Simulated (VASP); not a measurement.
Write the native input for VASP 6.6.1 that does the following.

```
Task                   : single point
Functional             : PBEsol
Potentials or basis    : VASP PAW PBE potentials, release 64 (Cu, S)
Cutoff                 : 520 eV
k mesh                 : 16 × 16 × 16
Occupations            : gaussian, width 0.15 eV
Spin                   : no spin polarisation
Dipole correction      : no
Further INCAR settings : ALGO = Normal; EDIFF = 1e-06; NBANDS = 16
```

The structure of CuS lies in POSCAR:

```
CuS
1.0
    0.0000000000      2.5800301133      2.5800301133
    2.4639287582      0.0000000000      2.5800301133
    2.4639287582      2.5800301133      0.0000000000
Cu S
1 1
Direct
    0.2500000000      0.2500000000      0.2500000000
    0.0000000000      0.0000000000      0.0000000000
```

This cell differs from its parent crystal: strain -0.0450 x Voigt [1, 0, 0, 0, 0, 0].

One way to write it, as run:

INCAR

```
SYSTEM = CuS
ALGO     = Normal         ! electronic algorithm
EDIFF    = 1E-6           ! SCF threshold, eV
ENCUT    = 520            ! plane-wave cutoff, eV
GGA      = PS             ! functional
ISIF     = 2              ! what is computed and relaxed
ISMEAR   = 0              ! smearing method
LASPH    = .True.         ! aspherical terms in the spheres
LCHARG   = .False.        ! write CHGCAR
LREAL    = .False.        ! projectors in reciprocal space
LWAVE    = .False.        ! write WAVECAR
NBANDS   = 16             ! bands
NELM     = 80             ! most SCF steps
PREC     = Accurate       ! precision mode
SIGMA    = 0.15           ! smearing width, eV
```

KPOINTS

```
k-points
0
Gamma
  16 16 16
  0 0 0
```

Potentials or basis: VASP PAW PBE potentials, release 64 (Cu, S).

Launch:

```sh
$ cat potpaw_PBE.64/Cu/POTCAR potpaw_PBE.64/S/POTCAR > POTCAR
$ mpirun -np 1 vasp_std > vasp.out
```

It gave:

- Pressure: 2.6 GPa

Caveat: the cell differs from its parent crystal (strain -0.0450 x Voigt [1, 0, 0, 0, 0, 0]); the PAW data sets were made with another functional, which shifts forces and pressure a little.

It took 2.6 min on 1 thread of Intel Xeon 6975P-C, with other jobs on the host, peak memory 0.3 GiB.
